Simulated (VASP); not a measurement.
AgPd, 6 atoms in the cell. The cell holds a slab with vacuum, 6 atoms: a = 2.824 Å, b = 2.824 Å, c = 26.586 Å, α = 90.00°, β = 90.00°, γ = 120.00°.  The cell isn't the ideal one: the (0 0 1) slab of AgPd, cut from the database cell, not relaxed.

```yaml
Program: VASP 6.6.1
Task: work function
Functional: PBE
Potentials_or_basis: VASP PAW PBE potentials, release 64 (Pd, Ag)
Cutoff: 520 eV
k_mesh: 11 × 11 × 1
Occupations: gaussian, width 0.05 eV
Spin: no spin polarisation
Dipole_correction: yes
Further_INCAR_settings: ALGO = Fast; EDIFF = 1e-07
```

Potentials or basis: VASP PAW PBE potentials, release 64 (Pd, Ag).

The run is started by

```bash
$ cat potpaw_PBE.64/Pd/POTCAR potpaw_PBE.64/Ag/POTCAR > POTCAR
$ mpirun -np 1 vasp_std > vasp.out
```

Hardware: 1 thread of Intel(R) Xeon(R) 6975P-C (Granite Rapids), with other jobs on the host.

Problem. Estimate the wall time of this run.

Solution. Wall time 2.1 min on 1 thread of Intel(R) Xeon(R) 6975P-C (Granite Rapids), with other jobs on the host, peak memory 0.38 GiB. Counts: scf iterations 31, k points 16.
